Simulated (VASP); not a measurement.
**From an unnamed-code input to VASP: CaC$_{2}$ (strained database structure)**

Unnamed-code input

```yaml
crystal:
  lattice:
    - [-1.9332544022, 1.9993717027, 3.1964262265]
    - [1.9332544022, -1.9993717027, 3.1964262265]
    - [1.9332544022, 1.9993717027, -3.1964262265]
  atoms:
    - { symbol: Ca, position: [0.0, 0.0, 0.0] }
    - { symbol: C, position: [0.5979749924, 0.5979749924, 0.0] }
    - { symbol: C, position: [0.4020250076, 0.4020250076, 0.0] }
kpoints:
  mp_grid: { grid: [10, 10, 10] }
  band_path:
    path:
      - [0.0, 0.0, 0.0]
      - [0.0, 0.0, 0.5]
      - [0.25, 0.25, 0.25]
      - [0.0, 0.5, 0.0]
      - [0.5, 0.5, -0.5]
      - [0.341451041, 0.658548959, -0.341451041]
      - [-0.341451041, 0.341451041, 0.341451041]
      - [-0.182902082, 0.182902082, 0.5]
      - [0.5, 0.5, -0.182902082]
      - [0.40625, 0.40625, -0.40625]
    npoints: 1
hamiltonian:
  xc: pbe
scf:
  occupations: { method: fermi_dirac, width: 0.02 }
  n_extra_bands: 4
output:
  forces: true
  stress: true
  eigenvalues: true
```

Question: Translate this input to VASP.

Answer: 

INCAR

```
LASPH = .TRUE.
GGA = PE
LWAVE = .FALSE.
EDIFF = 1E-7
IBRION = -1
ISMEAR = -1
NELM = 120
PREC = Accurate
ISIF = 2
NBANDS = 16
LCHARG = .FALSE.
ENCUT = 520
LREAL = .FALSE.
NSW = 0
SIGMA = 0.02
```

KPOINTS

```
KPOINTS created by Atomic Simulation Environment
0
Gamma
10 10 10
0 0 0
```

KPOINTS_OPT

```
special points
10
Reciprocal
0.0000000000 0.0000000000 0.0000000000 1
0.0000000000 0.0000000000 0.5000000000 1
0.2500000000 0.2500000000 0.2500000000 1
0.0000000000 0.5000000000 0.0000000000 1
0.5000000000 0.5000000000 -0.5000000000 1
0.3414510410 0.6585489590 -0.3414510410 1
-0.3414510410 0.3414510410 0.3414510410 1
-0.1829020820 0.1829020820 0.5000000000 1
0.5000000000 0.5000000000 -0.1829020820 1
0.4062500000 0.4062500000 -0.4062500000 1
```

POSCAR

```
Ca C
 1.0000000000000000
    -1.9332544022000000    1.9993717027000000    3.1964262264999999
     1.9332544022000000   -1.9993717027000000    3.1964262264999999
     1.9332544022000000    1.9993717027000000   -3.1964262264999999
 Ca  C
   1   2
Cartesian
  0.0000000000000000 -0.0000000000000000  0.0000000000000000
 -0.0000000000000001 -0.0000000000000001  3.8227658971532708
 -0.0000000000000000 -0.0000000000000000  2.5700865558467294
```

VASP ran with the recommended PBE PAW datasets (18 valence electrons in the cell). Other inputs would serve too.

|  | unnamed code | VASP |
| --- | --- | --- |
| gap between bands v and c | 1.50 eV | 1.49 eV |
| least direct gap | 2.49 eV | 2.48 eV |
| pressure | -0.2 GPa | 0.1 GPa |
| largest force | 0.64 eV/Å | 0.75 eV/Å |

Each program uses its own PAW datasets. VASP's cell holds 18 valence electrons and the unnamed code's 18. The unnamed code's stress includes a Pulay correction; VASP's doesn't.

Run time: the PBE single point behind this (3 atoms in its input) took 2.1 min of wall time on one MPI rank of Intel Xeon Platinum 8488C. The command was `mpirun -np 1 vasp_std`. The host was shared with other jobs, which can slow a run.
